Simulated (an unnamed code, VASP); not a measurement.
# AlP: VASP beside the unnamed code

Aim: how closely do two programs agree when they are given the same cell, functional and k mesh? The cell is taken from a series of VASP runs on this material, whose earlier steps may have relaxed, scaled or displaced it; both programs get it as it stands.

Method: plane waves, with VASP 6.6.1 beside it; zone-centre phonons at LDA, in the unnamed code.

### 1. The structure

The structure is cubic, space group F-43m (No. 216). Conventional cell: a = 5.435 Å, b = 5.435 Å, c = 5.435 Å, α = 90.00°, β = 90.00°, γ = 90.00°. Nearest to P lie 4 Al at 2.35 Å. Al has 4 P at 2.35 Å nearest. Farther neighbours are not listed.

### 2. The unnamed code: zone-centre phonons, LDA

The unnamed code runs on its default PAW (the set named soft_2) files.

Second derivatives magnify differences that forces hide, and they need a tight electronic threshold.

input.yaml

```yaml
crystal:
  lattice:
    - [0.0, 2.7174794121, 2.7174794121]
    - [2.7174794121, 0.0, 2.7174794121]
    - [2.7174794121, 2.7174794121, 0.0]
  atoms:
    - { symbol: P, position: [0.25, 0.25, 0.25] }
    - { symbol: Al, position: [0.0, 0.0, 0.0] }
hamiltonian:
  xc: lda
  pseudopotentials: { kind: paw }
kpoints:
  mp_grid: { grid: [10, 10, 10] }
scf:
  occupations: { method: gaussian, width: 0.03 }
phonons:
  method: dfpt
  qpoints: [[0, 0, 0]]
```

Started as:

```bash
> dft run input.yaml --threads 4 --pin off --max-ram 9216MiB --backend cpu --events-out ev --progress --plain --runs-dir out
```

Numbers of over 12 decimals in the logs are rounded to 6 here.

The program printed:

```text
zone centre: on kpoints.mp_grid the ground state, and the responses unless they are solved on pairs of k-points, stand on 102 of the mesh's 1000 k-points, reduced under 8 symmetry operations, with k and −k counted as one. Each operation leaves every solved displacement unchanged or reverses it
Engine: dft, aarch64-unknown-linux-gnu
Pseudopotentials: kind: paw
Pseudopotential: P, paw, valence charge 5, recommended cutoff 420 eV (normal), P.paw
Pseudopotential: Al, paw, valence charge 3, recommended cutoff 420 eV (normal), Al.paw
Functional definition: SPW92
  exchange = slater_x
  correlation = pw_c
Crystal: 2 atoms, lattice volume = 40.136 Å³
Basis set: ecut = 420 eV, 749 PW (Γ), exchange–correlation on 54×54×54 points (8 copies of the dense FFT grid, shifted against one another)
Bands: 8, of which v1, the nominal top of the filled ones, is band 4 counted from 1 (3 counted from 0)
Symmetry: 24 space group operations
k-points: 102 of 1000 (irreducible under 8 space group operations, time reversal used)
Non-local potential: P, projectors of the file, l = 0: 2, l = 1: 2, l = 2: 2
Non-local potential: Al, projectors of the file, l = 0: 2, l = 1: 2, l = 2: 1
PAW form: soft (Blöchl's): semilocal exchange-correlation on the pseudo side does not see the compensation charge
PAW frozen core: P, regenerated for the run's functional, and the local potential with it (the file was generated under x = pbe(κ = 0.804, μ = 0.219515), c = pbe(β = 0.066725))
PAW frozen core: Al, regenerated for the run's functional, and the local potential with it (the file was generated under x = pbe(κ = 0.804, μ = 0.219515), c = pbe(β = 0.066725))
PAW one-centre angular grid: P, 110 points (default); XC on 64 Gauss nodes
PAW one-centre angular grid: Al, 110 points (default); XC on 64 Gauss nodes
Initial density: superposition of atomic densities (neutral atoms: chi_scale 0, normalization atom), corrected by the library's trained network
Initial wavefunctions: pseudopotential atomic-orbital guess
Functional: x = slater, c = lda
SCF iter   1: F=—  HF=-1240.044642 eV  |F-HF|=—  |Δ(HF+E_count)|=         —  Δρ=4.32e-3  dr2=7.45e-3  ethr=1.77e-3  ⟨swp⟩=6.3  Hψ=7848  notcnv=0
preconditioner: auto → none  [insulator: Δε(μ)=1.385 eV  Ē_g=9.930 eV  σ=0.030 eV  W_gap=1.00  n_scr=8 (ndim 8)  ℏωp=16.6 eV  f_vac=0.000  D(μ)=0.00/eV (n_scr^D=0)  ε∞_Penn≈3.8]
SCF iter   2: F=—  HF=-1240.042549 eV  |F-HF|=—  |Δ(HF+E_count)|=   2.09e-3  Δρ=1.93e-3  dr2=9.05e-4  ethr=9.32e-5  ⟨swp⟩=2.6  Hψ=2234  notcnv=0
SCF iter   3: F=—  HF=-1240.042359 eV  |F-HF|=—  |Δ(HF+E_count)|=   1.89e-4  Δρ=4.88e-4  dr2=8.18e-5  ethr=1.13e-5  ⟨swp⟩=1.9  Hψ=1030  notcnv=0
SCF iter   4: F=—  HF=-1240.042347 eV  |F-HF|=—  |Δ(HF+E_count)|=   1.26e-5  Δρ=3.25e-5  dr2=3.56e-7  ethr=1.02e-6  ⟨swp⟩=2.1  Hψ=1129  notcnv=0
SCF iter   5: F=—  HF=-1240.042348 eV  |F-HF|=—  |Δ(HF+E_count)|=   8.25e-7  Δρ=6.63e-6  dr2=1.52e-8  ethr=4.45e-9  ⟨swp⟩=2.2  Hψ=1270  notcnv=0
SCF iter   6: F=—  HF=-1240.042348 eV  |F-HF|=—  |Δ(HF+E_count)|=   4.52e-9  Δρ=5.70e-7  dr2=2.17e-10  ethr=1.89e-10  ⟨swp⟩=2.4  Hψ=1231  notcnv=0
SCF iter   7: F=-1240.042348 eV  HF=-1240.042348 eV  |F-HF|=2.27e-13  |Δ(HF+E_count)|=  6.75e-11  Δρ=4.41e-8  dr2=1.07e-12  ethr=1.00e-12  ⟨swp⟩=7.2  Hψ=4897  notcnv=0
SCF 1 converged in 7 iterations: F = -1240.042348 eV  dr2 = 1.07e-12
  greatest PAW one-centre occupation: 0.778 electrons in one spin orbital (limit 2), on the P atom at site 0 (counted from 0), in its partial waves of l = 0
DFPT response loops at Γ: preconditioner auto → none (the input reference at scf.mixing.eps_inf says where Resta's filter doesn't serve); β = 0.50; Broyden in place of MSR1
SCF converged after 7 iterations
Free energy (F): -1240.042348 eV
Harris-Foulkes:  -1240.042348 eV  (|F-HF|=2.27e-13)
Internal energy: -1240.042348 eV  (E = F + TS)
E sigma→0 (E₀):  -1240.042348 eV
Fermi energy:    5.708917 eV
--- Per-component energies (eV) ---
  E_band       = 4.039713
  E_kinetic    = 94.498061
  E_local      = -83.097824  (includes V_loc(G=0)·N_el)
  E_nonlocal   = 46.739717
  E_hartree    = 24.528598
  E_xc         = -100.909651
  E_vxc        = -90.660093  (∫ρ·V_xc dr)
  E_paw        = -983.598912  (= ΣΔE_a)
  E_vpaw       = -12.497346  (= ΣTr[D̂ρ^β])
  E_aug_tail   = -0.000001  (compensation charges beyond the density's cutoff)
  E_ewald      = -238.375405
  E_core_change = 0.173068  (= ΣΔE_core)
  E_smearing   = -0.000000  (= −TS)
  E_closure    = 0.000000  (closes the sum)
  Σ components = -1240.042348   (vs F -1240.042348, Δ=0.00e0)
--- Band table (eV; the first three rows and the last of 102) ---
  k-point 0: bands = ["-6.5892", "4.9983", "4.9983", "4.9983", "8.2222", "9.4932", "9.4932", "9.4932"]
  k-point 1: bands = ["-6.4762", "4.1199", "4.8973", "4.8973", "8.6225", "9.6884", "9.6884", "9.7622"]
  k-point 2: bands = ["-6.1490", "2.5520", "4.6694", "4.6694", "8.4258", "10.0255", "10.0255", "11.1047"]
  k-point 101: bands = ["-4.1311", "-0.0463", "1.8454", "2.1624", "8.7437", "9.8742", "11.8667", "12.1260"]
--- Phonons (Γ-DFPT): 2 representative perturbations + reference, on 102 of 1000 k-points (Σ response iterations 6) ---
  k mesh reduced under 8 symmetry operations, with k and −k counted as one. Each operation leaves every solved displacement unchanged or reverses it
  ASR residual: 8.964e-6 → 0.000e0 eV/Å²; symmetrization residual: 3.898e-7 eV/Å²
  ASR residual per site (eV/Å²): 8.96e-6 2.37e-7
  Γ frequencies (cm⁻¹): 0.00 0.00 0.00 439.93 439.93 439.93
  non-analytic LO–TO correction: not included (Born effective charges unavailable; polar crystals: no LO–TO splitting at Γ)
--- Phonons (arbitrary-q DFPT): 1 explicit q-point ---
  q = [0, 0, 0] (of the zone-centre solve; hermiticity 7.60e-8, symmetrization 1.04e-15): -0.00 0.00 0.00 439.93 439.93 439.93
  sum rule: each row above includes the acoustic sum rule's correction from the zone centre's row sums; it moved no ω² by more than (0.28 cm⁻¹)²
```

Elapsed: 3 s, on 4 threads of Arm Neoverse V1, shared host; peak memory 0.37 GiB.

### 3. VASP: zone-centre phonons, LDA

The same cell, functional (in two slightly different forms), mesh and smearing now go to VASP, with its own data sets and cutoff.

Lines of VASP's logs that name or quote its potential files are left out.

INCAR

```
SYSTEM = AlP
PREC = Accurate
ENCUT = 450
EDIFF = 1E-08
NELM = 100
ISMEAR = 0
SIGMA = 0.03
LREAL = .FALSE.
ALGO = Normal
GGA = CA
NBANDS = 10
LORBIT = 11
LWAVE = .FALSE.
LCHARG = .FALSE.
KPAR = 8
IBRION = 6
NFREE = 2
POTIM = 0.015
NSW = 1
ISIF = 2
```

POSCAR

```
AlP
1.0
    0.0000000000      2.7174794121      2.7174794121
    2.7174794121      0.0000000000      2.7174794121
    2.7174794121      2.7174794121      0.0000000000
P Al
1 1
Direct
    0.2500000000      0.2500000000      0.2500000000
    0.0000000000      0.0000000000      0.0000000000
```

KPOINTS

```
Automatic mesh
0
Gamma
10 10 10
0 0 0
```

Potentials, in the order of the species: P and Al (LDA family, release 64).

Started as:

```bash
> mpirun -np 8 vasp_std
```

The program printed:

```text
[banner, memory and clock lines left out]
running    8 mpi-ranks, on    1 nodes
 distrk:  each k-point on    1 cores,    8 groups
 distr:  one band on    1 cores,    1 groups

 POSCAR found type information on POSCAR P Al
 POSCAR found :  2 types and       2 ions
|                                                                             |
|           W    W    AA    RRRRR   N    N  II  N    N   GGGG   !!!           |
|           W    W   A  A   R    R  NN   N  II  NN   N  G    G  !!!           |
|           W    W  A    A  R    R  N N  N  II  N N  N  G       !!!           |
|           W WW W  AAAAAA  RRRRR   N  N N  II  N  N N  G  GGG   !            |
|           WW  WW  A    A  R   R   N   NN  II  N   NN  G    G                |
|           W    W  A    A  R    R  N    N  II  N    N   GGGG   !!!           |
|                                                                             |
|     For optimal performance we recommend to set                             |
|       NCORE = 2 up to number-of-cores-per-socket                            |
|     NCORE specifies how many cores store one orbital (NPAR=cpu/NCORE).      |
|     This setting can greatly improve the performance of VASP for DFT.       |
|     The default, NCORE=1 might be grossly inefficient on modern             |
|     multi-core architectures or massively parallel machines. Do your        |
|     Unfortunately you need to use the default for GW and RPA                |
|     calculations (for HF NCORE is supported but not extensively tested      |
|     yet).                                                                   |
|                                                                             |

 LDA part: xc-table for (Slater(with rela. corr.)+CA(PZ))
 , standard interpolation
 POSCAR, INCAR and KPOINTS ok, starting setup
 FFT: planning ... GRIDC
 FFT: planning ... GRID_SOFT
 FFT: planning ... GRID
 WAVECAR not read
 entering main loop
       N       E                     dE             d eps       ncg     rms          rms(c)
DAV:   1     0.937011397117E+01    0.93701E+01   -0.29383E+03   948   0.542E+02
DAV:   2    -0.111406754648E+02   -0.20511E+02   -0.19594E+02  1296   0.885E+01
DAV:   3    -0.118455897473E+02   -0.70491E+00   -0.70411E+00  1228   0.168E+01
DAV:   4    -0.118499351088E+02   -0.43454E-02   -0.43451E-02  1170   0.154E+00
DAV:   5    -0.118499884844E+02   -0.53376E-04   -0.53375E-04  1178   0.156E-01    0.470E+00
DAV:   6    -0.114840545879E+02    0.36593E+00   -0.72987E-01  1068   0.336E+00    0.293E+00
DAV:   7    -0.114184210583E+02    0.65634E-01   -0.23239E-01  1172   0.204E+00    0.146E+00
DAV:   8    -0.114133603075E+02    0.50608E-02   -0.17855E-02  1000   0.660E-01    0.187E-01
DAV:   9    -0.114131971932E+02    0.16311E-03   -0.11871E-03  1034   0.185E-01    0.578E-02
DAV:  10    -0.114132104866E+02   -0.13293E-04   -0.41976E-05  1102   0.365E-02    0.177E-02
DAV:  11    -0.114132125754E+02   -0.20888E-05   -0.45477E-06  1130   0.123E-02    0.131E-02
DAV:  12    -0.114132123408E+02    0.23458E-06   -0.15228E-06  1034   0.532E-03    0.233E-03
DAV:  13    -0.114132123326E+02    0.82329E-08   -0.56013E-08  1060   0.137E-03
   1 F= -.11413212E+02 E0= -.11413212E+02  d E =-.114444E-12
[...]
2 F= -.11412056E+02 E0= -.11412056E+02  d E =-.387136E-21
[...]
3 F= -.11412056E+02 E0= -.11412056E+02  d E =-.388105E-21
[...]
4 F= -.11412055E+02 E0= -.11412055E+02  d E =-.387598E-21
 Finite differences progress:
  Degree of freedom:   2/  2
  Displacement:        1/  2
  Total:               3/  4
 bond charge predicted
       N       E                     dE             d eps       ncg     rms          rms(c)
DAV:   1    -0.114118973634E+02    0.15813E-03   -0.57587E-02  3436   0.149E+00    0.137E-01
DAV:   2    -0.114120774102E+02   -0.18005E-03   -0.21934E-03  4142   0.306E-01    0.597E-02
DAV:   3    -0.114120556124E+02    0.21798E-04   -0.74923E-05  3914   0.560E-02    0.260E-02
DAV:   4    -0.114120555745E+02    0.37883E-07   -0.17271E-05  3912   0.253E-02    0.805E-03
DAV:   5    -0.114120555169E+02    0.57534E-07   -0.14634E-06  3944   0.745E-03    0.385E-03
DAV:   6    -0.114120554954E+02    0.21500E-07   -0.22293E-07  4008   0.280E-03    0.104E-03
DAV:   7    -0.114120554951E+02    0.34640E-09   -0.19101E-08  2336   0.848E-04
   5 F= -.11412055E+02 E0= -.11412055E+02  d E =-.386772E-21
 Finite differences progress:
  Degree of freedom:   2/  2
  Displacement:        2/  2
  Total:               4/  4
```

From OUTCAR (step 3):

```text
ion  position               nearest neighbor table
   1  0.250  0.250  0.250-   2 2.35   2 2.35   2 2.35   2 2.35
   2  0.000  0.000  0.000-   1 2.35   1 2.35   1 2.35   1 2.35

  LATTYP: Found a face centered cubic cell.
 ALAT       =     5.4349588242

 Subroutine GETGRP returns: Found 24 space group operations
 (whereof 24 operations were pure point group operations)

The static configuration has the point symmetry T_d .

 Found     47 irreducible k-points:

   k-points           NKPTS =     47   k-points in BZ     NKDIM =     47   number of bands    NBANDS=     10

   dimension x,y,z NGX =    28 NGY =   28 NGZ =   28
   dimension x,y,z NGXF=    56 NGYF=   56 NGZF=   56

   ENCUT  =  450.0 eV  33.07 Ry    5.75 a.u.   6.65  6.65  6.65*2*pi/ulx,y,z

   NELECT =       8.0000    total number of electrons

 k-points in reciprocal lattice and weights: Automatic mesh
   0.00000000  0.00000000  0.00000000       0.001
   0.10000000  0.00000000  0.00000000       0.008
   0.20000000  0.00000000  0.00000000       0.008
   0.30000000  0.00000000  0.00000000       0.008
   0.40000000  0.00000000  0.00000000       0.008
   0.50000000  0.00000000  0.00000000       0.004
   0.10000000  0.10000000  0.00000000       0.006
   0.20000000  0.10000000  0.00000000       0.024
   0.30000000  0.10000000  0.00000000       0.024
[...]
-0.30000000  0.40000000  0.20000000       0.024
  -0.30000000  0.50000000  0.20000000       0.012

 average (electrostatic) potential at core
       1 -83.6274       2 -73.1276

 E-fermi :   4.8043

 k-point     1 :       0.0000    0.0000    0.0000
  band No.  band energies     occupation
      1      -7.0076      2.00000
      2       4.5353      2.00000
      3       4.5776      2.00000
      4       4.6186      2.00000
      5       7.8138      0.00000
      6       9.0543      0.00000
      7       9.0689      0.00000
      8       9.0851      0.00000
      9      13.4058      0.00000
    ...

 k-point     2 :       0.1000    0.0000    0.0000
  band No.  band energies     occupation
      1      -6.8946      2.00000
      2       3.7214      2.00000
      3       4.4352      2.00000
      4       4.4911      2.00000
      5       8.2070      0.00000
      6       9.2525      0.00000
      7       9.2810      0.00000
      8       9.3426      0.00000
      9      13.0265      0.00000
    ...

 k-point     3 :       0.2000    0.0000    0.0000
  band No.  band energies     occupation
      1      -6.5676      2.00000
      2       2.1494      2.00000
      3       4.2089      2.00000
      4       4.2635      2.00000
      5       8.0018      0.00000
      6       9.5757      0.00000
      7       9.6209      0.00000
      8      10.6964      0.00000
      9      12.7026      0.00000
    ...

  Total       -0.0004400      0.0027342      0.0027342      0.0000000     -0.1300446      0.0000000
  in kB       -0.0175658      0.1091490      0.1091490      0.0000000     -5.1912763      0.0000000
  external PRESSURE =       0.0669107 kB  Pullay stress =       0.0000000 kB

  energy-cutoff  :      450.00
  volume of cell :       40.14
      direct lattice vectors                 reciprocal lattice vectors
     0.000000000  2.717479412  2.717479412    -0.183994034  0.183994034  0.183994034
     2.717479412  0.000000000  2.717479412     0.183994034 -0.183994034  0.183994034
     2.717479412  2.717479412  0.000000000     0.183994034  0.183994034 -0.183994034

 POSITION                                       TOTAL-FORCE (eV/Angst)
 -----------------------------------------------------------------------------------
      1.35874      1.35874      1.35874        -0.154232      0.000000      0.000000
     -0.01500      0.00000      0.00000         0.154232      0.000000      0.000000
 -----------------------------------------------------------------------------------
    total drift:                                0.000014     -0.000000     -0.000000

  FREE ENERGIE OF THE ION-ELECTRON SYSTEM (eV)
  ---------------------------------------------------
  free  energy   TOTEN  =       -11.4120554951 eV

  energy  without entropy=      -11.4120554951  energy(sigma->0) =      -11.41205550

 Eigenvectors and eigenvalues of the dynamical matrix
 ----------------------------------------------------

   1 f  =   13.201261 THz    82.945968 2PiTHz  440.346661 cm-1    54.596003 meV
             X         Y         Z           dx          dy          dz
      1.358740  1.358740  1.358740     0.000000    0.682317    0.000000
      0.000000  0.000000  0.000000     0.000000   -0.731056    0.000000

   2 f  =   13.201261 THz    82.945968 2PiTHz  440.346661 cm-1    54.596003 meV
             X         Y         Z           dx          dy          dz
      1.358740  1.358740  1.358740    -0.682317    0.000000    0.000000
      0.000000  0.000000  0.000000     0.731056    0.000000    0.000000

   3 f  =   13.201261 THz    82.945968 2PiTHz  440.346661 cm-1    54.596003 meV
             X         Y         Z           dx          dy          dz
      1.358740  1.358740  1.358740     0.000000    0.000000   -0.682317
      0.000000  0.000000  0.000000     0.000000    0.000000    0.731056

   4 f/i=    0.000079 THz     0.000497 2PiTHz    0.002638 cm-1     0.000327 meV
             X         Y         Z           dx          dy          dz
      1.358740  1.358740  1.358740     0.731056    0.000000    0.000000
      0.000000  0.000000  0.000000     0.682317    0.000000    0.000000

   5 f/i=    0.000079 THz     0.000497 2PiTHz    0.002638 cm-1     0.000327 meV
             X         Y         Z           dx          dy          dz
      1.358740  1.358740  1.358740     0.000000   -0.731056    0.000000
      0.000000  0.000000  0.000000     0.000000   -0.682317    0.000000

   6 f/i=    0.000079 THz     0.000497 2PiTHz    0.002638 cm-1     0.000327 meV
             X         Y         Z           dx          dy          dz
      1.358740  1.358740  1.358740     0.000000    0.000000    0.731056
      0.000000  0.000000  0.000000     0.000000    0.000000    0.682317

 ELASTIC MODULI CONTR FROM IONIC RELAXATION (kBar)
 Direction    XX          YY          ZZ          XY          YZ          ZX
 --------------------------------------------------------------------------------
 XX          -0.0000     -0.0000     -0.0000      0.0000      0.0000     -0.0000
 YY          -0.0000     -0.0000     -0.0000      0.0000      0.0000     -0.0000
 ZZ          -0.0000     -0.0000     -0.0000      0.0000      0.0000     -0.0000
 XY           0.0000      0.0000      0.0000   -291.6255     -0.0000     -0.0000
 YZ           0.0000      0.0000      0.0000     -0.0000   -291.6255      0.0000
 ZX          -0.0000     -0.0000     -0.0000     -0.0000      0.0000   -291.6255
 --------------------------------------------------------------------------------

 total charge
# of ion       s       p       d       tot
------------------------------------------
    1        1.015   1.602   0.000   2.617
    2        0.404   0.399   0.000   0.803
--------------------------------------------------
tot          1.419   2.001   0.000   3.420

[... 3 further parts left out ...]
```

CONTCAR:

```
AlP
   1.00000000000000
     0.0000000000000000    2.7174794120999999    2.7174794120999999
     2.7174794120999999    0.0000000000000000    2.7174794120999999
     2.7174794120999999    2.7174794120999999    0.0000000000000000
  P               Al
     1     1
Direct
     0.2500000000000000    0.2500000000000000    0.2500000000000000
     0.0027599105136197   -0.0027599105136197   -0.0027599105136197
```

### 4. Differences

Known differences besides the potentials themselves: the two LDA forms differ slightly; the cutoff is 420 eV in the unnamed code and 450 eV in VASP; VASP's log shows a relativistic correction to its local exchange, the unnamed code's none; VASP uses finite displacements, the unnamed code perturbation theory. Total energies have different zeros and are not compared.

The two programs side by side:

| quantity | unnamed code | VASP | difference |
| --- | --- | --- | --- |
| optical mode 1 to 3 (cm⁻¹) | 439.9 | 440.3 | -0.09 % |

Modes are paired by rising frequency and degeneracy, not by their patterns, so a pair may still set unlike modes beside each other.

### 5. Further runs

Further runs change the set-up of one program: the unnamed code's method, potentials or start, or VASP's data sets, cutoff or form of LDA. The table gives the unnamed code less VASP for each quantity, since a change that brings one quantity closer may part another.

| run | optical mode 1 to 3 (%) |
| --- | --- |
| as above | -0.095 |
| unnamed code's all-electron LAPW method | -0.079 |

The further unnamed-code run took 19 s on 4 threads of Arm Neoverse V1, shared host.

### 6. What came out

| Property | Result |
| --- | --- |
| r.m.s. difference of the optical zone-centre modes, each program's sorted by frequency (zone-centre phonons, LDA) | 0.42 cm⁻¹ |

In words: The r.m.s. difference of the optical zone-centre modes, each program's sorted by frequency is 0.42 cm⁻¹ (zone-centre phonons, LDA). For zone-centre phonons, LDA, no further run moves any of the tabulated differences by more than a quarter of its size. How closely two codes agree says nothing of how well the functional describes the real material.

[Lines on the potential files, build, host, timing and source positions are cut from VASP's logs without a mark.]

[Logs are printed without paths, hosts, clocks, repeated set-up lines and the standing remarks that a program may print on its own settings, such as how far it seeks lower states.]

[Hosts, paths, dates, database ids (printed as entryN), source tags and the programs' standing remarks are cut or masked in the printed files.]
